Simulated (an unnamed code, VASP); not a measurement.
# Cross-check of Al32H (interstitial H in fcc Al, hop from a tetrahedral to the next octahedral site) between VASP and the unnamed code, part 2 of 2

One calculation is typed for both programs; each brings its own data sets. How far apart do they land? Of the first pair: The structure shown is the start of the unnamed-code relaxation below; VASP solves that cell, so the two are compared at the walk's first step.

VASP 6.6.1 and the unnamed code.

So far. Step 3 (VASP: single point, PBE, start cell, pair 1): The run ends at a pressure of 1.01 GPa, with forces up to 0.38 eV/Å.

## (6) VASP: single point, PBE, relaxed atoms in a fixed cell, pair 2

Level of this step: PBE; plane waves and PAW (Al, H) (VASP).

The same cell, functional, mesh and smearing now go to VASP, with its own data sets.

INCAR reads:

```
SYSTEM = Al32H
PREC = Accurate
ENCUT = 400
EDIFF = 1E-06
NELM = 120
ISMEAR = 1
SIGMA = 0.1
LREAL = Auto
ALGO = Normal
GGA = PE
NBANDS = 72
LORBIT = 11
LWAVE = .FALSE.
LCHARG = .FALSE.
ISIF = 2
LASPH = .TRUE.
GGA_COMPAT = .FALSE.
KPAR = 4
```

POSCAR reads:

```
Al32H
1.0
    8.0724432700      0.0000000000      0.0000000000
    0.0000000000      8.0724432700      0.0000000000
    0.0000000000      0.0000000000      8.0724432700
Al H
32 1
Direct
    0.0003394240      0.0003394240      0.0003394240
    0.9941362758      0.2500000000      0.2500000000
    0.2500000000      0.9941362758      0.2500000000
    0.2500000000      0.2500000000      0.9941362758
    0.0003394240      0.0003394240      0.4996605760
    0.9987148510      0.2500000000      0.7500000000
    0.2500000000      0.9987148510      0.7500000000
    0.2500000000      0.2500000000      0.5058637242
    0.0003394240      0.4996605760      0.0003394240
    0.9987148510      0.7500000000      0.2500000000
    0.2500000000      0.5058637242      0.2500000000
    0.2500000000      0.7500000000      0.9987148510
    0.0003394240      0.4996605760      0.4996605760
    0.9991811707      0.7500000000      0.7500000000
    0.2500000000      0.5012851490      0.7500000000
    0.2500000000      0.7500000000      0.5012851490
    0.4996605760      0.0003394240      0.0003394240
    0.5058637242      0.2500000000      0.2500000000
    0.7500000000      0.9987148510      0.2500000000
    0.7500000000      0.2500000000      0.9987148510
    0.4996605760      0.0003394240      0.4996605760
    0.5012851490      0.2500000000      0.7500000000
    0.7500000000      0.9991811707      0.7500000000
    0.7500000000      0.2500000000      0.5012851490
    0.4996605760      0.4996605760      0.0003394240
    0.5012851490      0.7500000000      0.2500000000
    0.7500000000      0.5012851490      0.2500000000
    0.7500000000      0.7500000000      0.9991811707
    0.4996605760      0.4996605760      0.4996605760
    0.5008188293      0.7500000000      0.7500000000
    0.7500000000      0.5008188293      0.7500000000
    0.7500000000      0.7500000000      0.5008188293
    0.2500000000      0.2500000000      0.2500000000
```

KPOINTS reads:

```
Automatic mesh
0
Gamma
3 3 3
0 0 0
```

The projector-augmented-wave data sets are Al and H (PBE family, release 64).

On the command line:

```sh
$ mpirun -np 4 vasp_std
```

Numbers of over 12 decimals in the logs are rounded to 6 here.

The log of the run:

```text
[... set-up lines as in an earlier step ...]
 entering main loop
       N       E                     dE             d eps       ncg     rms          rms(c)
DAV:   1     0.967223189863E+02    0.96722E+02   -0.28455E+04   576   0.870E+02
DAV:   2    -0.112304711005E+03   -0.20903E+03   -0.19355E+03   672   0.128E+02
DAV:   3    -0.123905760887E+03   -0.11601E+02   -0.11083E+02   704   0.252E+01
DAV:   4    -0.124099227742E+03   -0.19347E+00   -0.19149E+00   648   0.355E+00
[...]
DAV:  12    -0.123222259790E+03    0.39925E-04   -0.42990E-05   792   0.185E-02    0.793E-03
DAV:  13    -0.123222261749E+03   -0.19591E-05   -0.41206E-05   632   0.111E-02    0.606E-03
DAV:  14    -0.123222261146E+03    0.60290E-06   -0.12662E-06   480   0.296E-03
   1 F= -.12322226E+03 E0= -.12322642E+03  d E =0.124678E-01
```

Hardware: 4 MPI ranks of AMD EPYC 7R43 (Zen 3), shared host.

From OUTCAR (step 6):

```text
  Total        3.1826113      3.1826113      3.1826113     -0.0000000      0.0000000     -0.0000000
  in kB        9.6934678      9.6934678      9.6934678     -0.0000000      0.0000000     -0.0000000
  external PRESSURE =       9.6934678 kB  Pullay stress =       0.0000000 kB

 POSITION                                       TOTAL-FORCE (eV/Angst)
 -----------------------------------------------------------------------------------
      0.00274      0.00274      0.00274         0.001598      0.001598      0.001598
      8.02511      2.01811      2.01811         0.002096     -0.000000     -0.000000
      2.01811      8.02511      2.01811         0.000000      0.002096     -0.000000
      2.01811      2.01811      8.02511         0.000000     -0.000000      0.002096
      0.00274      0.00274      4.03348         0.001598      0.001598     -0.001598
      8.06207      2.01811      6.05433        -0.001870     -0.000000     -0.000000
      2.01811      8.06207      6.05433         0.000000     -0.001870     -0.000000
      2.01811      2.01811      4.08356         0.000000      0.000000     -0.002096
      0.00274      4.03348      0.00274         0.001598     -0.001598      0.001598
      8.06207      6.05433      2.01811        -0.001870      0.000000     -0.000000
      2.01811      4.08356      2.01811         0.000000     -0.002096     -0.000000
      2.01811      6.05433      8.06207         0.000000      0.000000     -0.001870
      0.00274      4.03348      4.03348         0.001598     -0.001598     -0.001598
      8.06583      6.05433      6.05433        -0.002879      0.000000     -0.000000
[...]
-----------------------------------------------------------------------------------
    total drift:                               -0.000000     -0.000000     -0.000000

  FREE ENERGIE OF THE ION-ELECTRON SYSTEM (eV)
  ---------------------------------------------------
  free  energy   TOTEN  =      -123.2222611460 eV

  energy  without entropy=     -123.2347289849  energy(sigma->0) =     -123.22641709

[... 1 part as in an earlier step ...]

[... 2 further parts left out ...]
[key lines of the parts left out:]
E-fermi :   7.8862
```

The run ends at a pressure of 0.97 GPa, with forces up to 0.0029 eV/Å.

## (7) Side by side

The forces differ by 0.34 meV/Å r.m.s.; no other quantity is compared for this pair.

## (8) the unnamed code: relaxation, PBE

The two programs are compared at the cell with which this relaxation starts, whose forces are those of its first step.

The structure compared here is the start of the unnamed-code relaxation; VASP solves that cell, so the two are compared at the walk's first step.

input.yaml reads:

```yaml
crystal:
  lattice:
    - [8.07244327, 0.0, 0.0]
    - [0.0, 8.07244327, 0.0]
    - [0.0, 0.0, 8.07244327]
  atoms:
    - { symbol: Al, position: [0.0, 0.0, 0.0] }
    - { symbol: Al, position: [0.0, 0.25, 0.25] }
    - { symbol: Al, position: [0.25, 0.0, 0.25] }
    - { symbol: Al, position: [0.25, 0.25, 0.0] }
    - { symbol: Al, position: [0.0, 0.0, 0.5] }
    - { symbol: Al, position: [0.0, 0.25, 0.75] }
    - { symbol: Al, position: [0.25, 0.0, 0.75] }
    - { symbol: Al, position: [0.25, 0.25, 0.5] }
    - { symbol: Al, position: [0.0, 0.5, 0.0] }
    - { symbol: Al, position: [0.0, 0.75, 0.25] }
    - { symbol: Al, position: [0.25, 0.5, 0.25] }
    - { symbol: Al, position: [0.25, 0.75, 0.0] }
    - { symbol: Al, position: [0.0, 0.5, 0.5] }
    - { symbol: Al, position: [0.0, 0.75, 0.75] }
    - { symbol: Al, position: [0.25, 0.5, 0.75] }
    - { symbol: Al, position: [0.25, 0.75, 0.5] }
    - { symbol: Al, position: [0.5, 0.0, 0.0] }
    - { symbol: Al, position: [0.5, 0.25, 0.25] }
    - { symbol: Al, position: [0.75, 0.0, 0.25] }
    - { symbol: Al, position: [0.75, 0.25, 0.0] }
    - { symbol: Al, position: [0.5, 0.0, 0.5] }
    - { symbol: Al, position: [0.5, 0.25, 0.75] }
    - { symbol: Al, position: [0.75, 0.0, 0.75] }
    - { symbol: Al, position: [0.75, 0.25, 0.5] }
    - { symbol: Al, position: [0.5, 0.5, 0.0] }
    - { symbol: Al, position: [0.5, 0.75, 0.25] }
    - { symbol: Al, position: [0.75, 0.5, 0.25] }
    - { symbol: Al, position: [0.75, 0.75, 0.0] }
    - { symbol: Al, position: [0.5, 0.5, 0.5] }
    - { symbol: Al, position: [0.5, 0.75, 0.75] }
    - { symbol: Al, position: [0.75, 0.5, 0.75] }
    - { symbol: Al, position: [0.75, 0.75, 0.5] }
    - { symbol: H, position: [0.375, 0.375, 0.375] }
basis:
  ecutwfc: 420
  xc_grid: 2
hamiltonian:
  xc: pbe
kpoints:
  mp_grid: { grid: [3, 3, 3] }
scf:
  occupations: { method: methfessel_paxton, width: 0.1 }
  max_iter: 120
relax:
  f_tol: 0.02
  max_steps: 80
  escape_saddle: false
output:
  forces: true
```

On the command line:

```sh
$ dft run input.yaml --threads 4 --pin off --max-ram 7536MiB --backend cpu --events-out ev --progress --plain --runs-dir out
```

The log of the run:

```text
[...]
Crystal: 33 atoms, lattice volume = 526.035 Å³
Basis set: ecut = 420 eV, 10251 PW (Γ), exchange–correlation on 108×108×108 points (8 copies of the dense FFT grid, shifted against one another)
Bands: 82, of which v1, the nominal top of the filled ones, is band 49 counted from 1 (48 counted from 0)
Symmetry: 24 space group operations
[...]
k-points: 4 of 27 (time reversal used)
[...]
- { symbol: Al, position: [-0.0021768, 0.249613, 0.752177] }
    - { symbol: Al, position: [0.249613, -0.0021768, 0.752177] }
    - { symbol: Al, position: [0.240867, 0.240867, 0.509133] }
[...]
- { symbol: Al, position: [0.509133, 0.509133, 0.509133] }
    - { symbol: Al, position: [0.500387, 0.752177, 0.752177] }
    - { symbol: Al, position: [0.752177, 0.500387, 0.752177] }
    - { symbol: Al, position: [0.752177, 0.752177, 0.500387] }
    - { symbol: H, position: [0.375, 0.375, 0.375] }
[key lines of the parts left out:]
SCF converged after 2 iterations
Free energy (F): -17216.007593 eV
Fermi energy:    7.829973 eV
```

Elapsed: 17 s, on 4 threads of Arm Neoverse N1, shared host; peak memory 1 GiB.

## (9) VASP: single point, PBE, start cell, pair 3

The same cell, functional, mesh and smearing now go to VASP, with its own data sets.

INCAR is that of step 6.

POSCAR reads:

```
Al32H
1.0
    8.0724432688      0.0000000000      0.0000000000
    0.0000000000      8.0724432688      0.0000000000
    0.0000000000      0.0000000000      8.0724432688
Al H
32 1
Direct
    1.0000000000      1.0000000000      1.0000000000
    1.0000000000      0.2499999607      0.2499999607
    0.2499999607      1.0000000000      0.2499999607
    0.2499999607      0.2499999607      1.0000000000
    1.0000000000      1.0000000000      0.4999999834
    1.0000000000      0.2499999607      0.7499999441
    0.2499999607      1.0000000000      0.7499999441
    0.2499999607      0.2499999607      0.4999999834
    1.0000000000      0.4999999834      1.0000000000
    1.0000000000      0.7499999441      0.2499999607
    0.2499999607      0.4999999834      0.2499999607
    0.2499999607      0.7499999441      1.0000000000
    1.0000000000      0.4999999834      0.4999999834
    1.0000000000      0.7499999441      0.7499999441
    0.2499999607      0.4999999834      0.7499999441
    0.2499999607      0.7499999441      0.4999999834
    0.4999999834      1.0000000000      1.0000000000
    0.4999999834      0.2499999607      0.2499999607
    0.7499999441      1.0000000000      0.2499999607
    0.7499999441      0.2499999607      1.0000000000
    0.4999999834      1.0000000000      0.4999999834
    0.4999999834      0.2499999607      0.7499999441
    0.7499999441      1.0000000000      0.7499999441
    0.7499999441      0.2499999607      0.4999999834
    0.4999999834      0.4999999834      1.0000000000
    0.4999999834      0.7499999441      0.2499999607
    0.7499999441      0.4999999834      0.2499999607
    0.7499999441      0.7499999441      1.0000000000
    0.4999999834      0.4999999834      0.4999999834
    0.4999999834      0.7499999441      0.7499999441
    0.7499999441      0.4999999834      0.7499999441
    0.7499999441      0.7499999441      0.4999999834
    0.3749999720      0.3749999720      0.3749999720
```

KPOINTS is that of step 6.

On the command line:

```sh
$ mpirun -np 4 vasp_std
```

The log of the run:

```text
[... set-up lines as in an earlier step ...]
 entering main loop
       N       E                     dE             d eps       ncg     rms          rms(c)
DAV:   1     0.987881581106E+02    0.98788E+02   -0.28471E+04   576   0.870E+02
DAV:   2    -0.112000928808E+03   -0.21079E+03   -0.19510E+03   672   0.129E+02
DAV:   3    -0.123807945592E+03   -0.11807E+02   -0.11357E+02   712   0.257E+01
DAV:   4    -0.124004356869E+03   -0.19641E+00   -0.19475E+00   640   0.366E+00
[...]
DAV:  11    -0.122996120902E+03    0.51061E-04   -0.14159E-04   680   0.331E-02    0.535E-02
DAV:  12    -0.122996111148E+03    0.97538E-05   -0.70782E-05   648   0.186E-02    0.108E-02
DAV:  13    -0.122996111515E+03   -0.36680E-06   -0.65427E-06   592   0.642E-03
   1 F= -.12299611E+03 E0= -.12299942E+03  d E =0.993409E-02
```

Parts of OUTCAR (step 9):

```text
  Total        4.5628716      4.5628716      4.5628716     -0.0000000     -0.0000000     -0.0000000
  in kB       13.8974086     13.8974086     13.8974086     -0.0000000     -0.0000000     -0.0000000
  external PRESSURE =      13.8974086 kB  Pullay stress =       0.0000000 kB

 POSITION                                       TOTAL-FORCE (eV/Angst)
 -----------------------------------------------------------------------------------
      0.00000      0.00000      0.00000         0.010234      0.010234      0.010234
      0.00000      2.01811      2.01811         0.036521     -0.004671     -0.004671
      2.01811      0.00000      2.01811        -0.004671      0.036521     -0.004671
      2.01811      2.01811      0.00000        -0.004671     -0.004671      0.036521
      0.00000      0.00000      4.03622        -0.015862     -0.015862      0.002148
      0.00000      2.01811      6.05433        -0.015862     -0.002148      0.015862
      2.01811      0.00000      6.05433        -0.002148     -0.015862      0.015862
      2.01811      2.01811      4.03622        -0.753851     -0.753851      0.753851
      0.00000      4.03622      0.00000        -0.015862      0.002148     -0.015862
      0.00000      6.05433      2.01811        -0.015862      0.015862     -0.002148
      2.01811      4.03622      2.01811        -0.753851      0.753851     -0.753851
      2.01811      6.05433      0.00000        -0.002148      0.015862     -0.015862
      0.00000      4.03622      4.03622         0.036521      0.004671      0.004671
      0.00000      6.05433      6.05433         0.010234     -0.010234     -0.010234
[...]
-----------------------------------------------------------------------------------
    total drift:                                0.000000      0.000000      0.000000

  FREE ENERGIE OF THE ION-ELECTRON SYSTEM (eV)
  ---------------------------------------------------
  free  energy   TOTEN  =      -122.9961115151 eV

  energy  without entropy=     -123.0060456092  energy(sigma->0) =     -122.99942288

[... 2 parts as in an earlier step ...]

[... 1 further part left out ...]
[key lines of the parts left out:]
E-fermi :   7.9001
```

The run ends at a pressure of 1.39 GPa, with forces up to 1.3 eV/Å.

## (10) Differences

Forces on 7 of the 33 atoms, those with the largest forces and the largest differences (eV/Å; atoms numbered as in POSCAR):

| atom | unnamed code x, y, z | VASP x, y, z |
| --- | --- | --- |
| Al4 | -0.005, -0.005, 0.036 | -0.005, -0.005, 0.037 |
| Al8 | -0.754, -0.754, 0.754 | -0.754, -0.754, 0.754 |
| Al11 | -0.754, 0.754, -0.754 | -0.754, 0.754, -0.754 |
| Al13 | 0.036, 0.005, 0.005 | 0.037, 0.005, 0.005 |
| Al15 | -0.005, 0.005, -0.036 | -0.005, 0.005, -0.037 |
| Al18 | 0.754, -0.754, -0.754 | 0.754, -0.754, -0.754 |
| Al29 | 0.754, 0.754, 0.754 | 0.754, 0.754, 0.754 |

The forces differ by 0.2 meV/Å r.m.s., which is 0.1 % of the r.m.s. force of 0.263 eV/Å (both taken over all components).

## (11) Summary of results

```json
{
 "r.m.s. force difference (single point, PBE, start cell, pair 1)": "0.53 meV/Å",
 "r.m.s. force difference (single point, PBE, relaxed atoms in a fixed cell, pair 2)": "0.34 meV/Å",
 "r.m.s. force difference (single point, PBE, start cell, pair 3)": "0.065 % of the r.m.s. force"
}
```

**Reading.** The r.m.s. force difference is 0.53 meV/Å (single point, PBE, start cell, pair 1), within the 12 meV/Å picked in this series as the mark of a large difference. 1 further pair of this series is not shown here. Such differences can come from data sets, numerical settings and the points named under the comparisons, not from the functional's error against experiment.

[Lines on the potential files, build, host, timing and source positions are cut from VASP's logs without a mark.]

[Logs are printed without paths, hosts, clocks, repeated set-up lines and the standing remarks that a program may print on its own settings, such as how far it seeks lower states.]

[Hosts, paths, dates, database ids (printed as entryN), source tags and the programs' standing remarks are cut or masked in the printed files.]

[VASP runs that did not converge can be left out without a line of their own.]
